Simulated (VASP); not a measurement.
Input of a VASP 6.6.1 run:

The input INCAR:

```
SYSTEM = HgTe
PREC     = Accurate       ! precision mode
ENCUT    = 520            ! plane-wave cutoff, eV
EDIFF    = 1E-6           ! SCF threshold, eV
ISMEAR   = -1             ! smearing method
SIGMA    = 0.05           ! smearing width, eV
LREAL    = .FALSE.        ! projectors in reciprocal space
LASPH    = .TRUE.         ! aspherical terms in the spheres
NELM     = 80             ! most SCF steps
ALGO     = Normal         ! electronic algorithm
ISIF     = 2              ! what is computed and relaxed
LWAVE    = .FALSE.        ! write WAVECAR
LCHARG   = .TRUE.         ! write CHGCAR
GGA      = PE             ! functional
LELF     = .TRUE.         ! ELF
LVHAR    = .TRUE.       
NBANDS   = 16             ! bands
```

File KPOINTS:

```
Automatic mesh
0
G
  7 7 7
  0 0 0
```

POSCAR

```
HgTe
1.0
    4.4971991300      0.0000000000      0.0000000000
    2.2485995650      3.8946886925      0.0000000000
    2.2485995650      1.2982295642      3.6719477134
Hg Te
1 1
Direct
    0.9801228244      0.0180342415      0.9994849288
    0.4808141756      0.5162347585      0.5005470712
```

Potentials or basis: VASP PAW PBE potentials, release 64 (Hg, Te).

Command:

```console
$ cat potpaw_PBE.64/Hg/POTCAR potpaw_PBE.64/Te/POTCAR > POTCAR
$ mpirun -np 1 vasp_std > vasp.out
```

(1) What does it give for the band gap on the k mesh?

(2) Predict the pressure.

Answers

(1) none (metal or under the smearing width).

(2) -3.7 GPa.

Timing: the PBE single point behind this (2 atoms in its input) took 57 s of wall time on one MPI rank of Intel Xeon 6975P-C (Granite Rapids). The host was shared, so the time is rough.
